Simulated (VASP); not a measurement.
Here is a VASP 6.6.1 calculation.

File INCAR:

```
  PREC = Accurate
  ENCUT = 520
  EDIFF = 1E-6
  ISMEAR = 1
  SIGMA = 0.1
  LREAL = F
  LASPH = T
  NELM = 150
  ALGO = Fast
  ISIF = 2
  LWAVE = F
  LCHARG = F
  ISPIN = 2
  MAGMOM = 3.5 3.5 3.5 3.5 0 0
  LORBIT = 11
  LMAXMIX = 4
  GGA = PE
  NBANDS = 34
```

File KPOINTS:

```
Automatic mesh
0
Gamma
  6 6 4
```

File POSCAR:

```
Fe2As
1.0
    3.6270000000      0.0000000000      0.0000000000
    0.0000000000      3.6270000000      0.0000000000
    0.0000000000      0.0000000000      5.9730000000
Fe As
4 2
Direct
    0.0000000000      0.0000000000      0.0000000000
    0.5000000000      0.5000000000      0.0000000000
    0.0000000000      0.5000000000      0.3300000000
    0.5000000000      0.0000000000      0.6700000000
    0.0000000000      0.5000000000      0.7350000000
    0.5000000000      0.0000000000      0.2650000000
```

Potentials or basis: VASP PAW PBE potentials, release 64 (Fe, As).

Launch:

```sh
$ cat potpaw_PBE.64/Fe/POTCAR potpaw_PBE.64/As/POTCAR > POTCAR
$ mpirun -np 1 vasp_std > vasp.out
```

Task: Estimate the net moment.

Result: 6.70 μB per cell.

Task: Predict the largest force.

Result: 0.320 eV/Å.

Forces on the atoms (eV/Å):
```
Fe   0.000  0.000  0.000
Fe   0.000  0.000  0.000
Fe   0.000  0.000 -0.320
Fe   0.000  0.000  0.320
As   0.000  0.000  0.081
As   0.000  0.000 -0.081
```

The PBE single point behind this (6 atoms in its input) took 2 min of wall time on one MPI rank of Intel Xeon Platinum 8488C (Sapphire Rapids). The host was shared, so the time is rough.
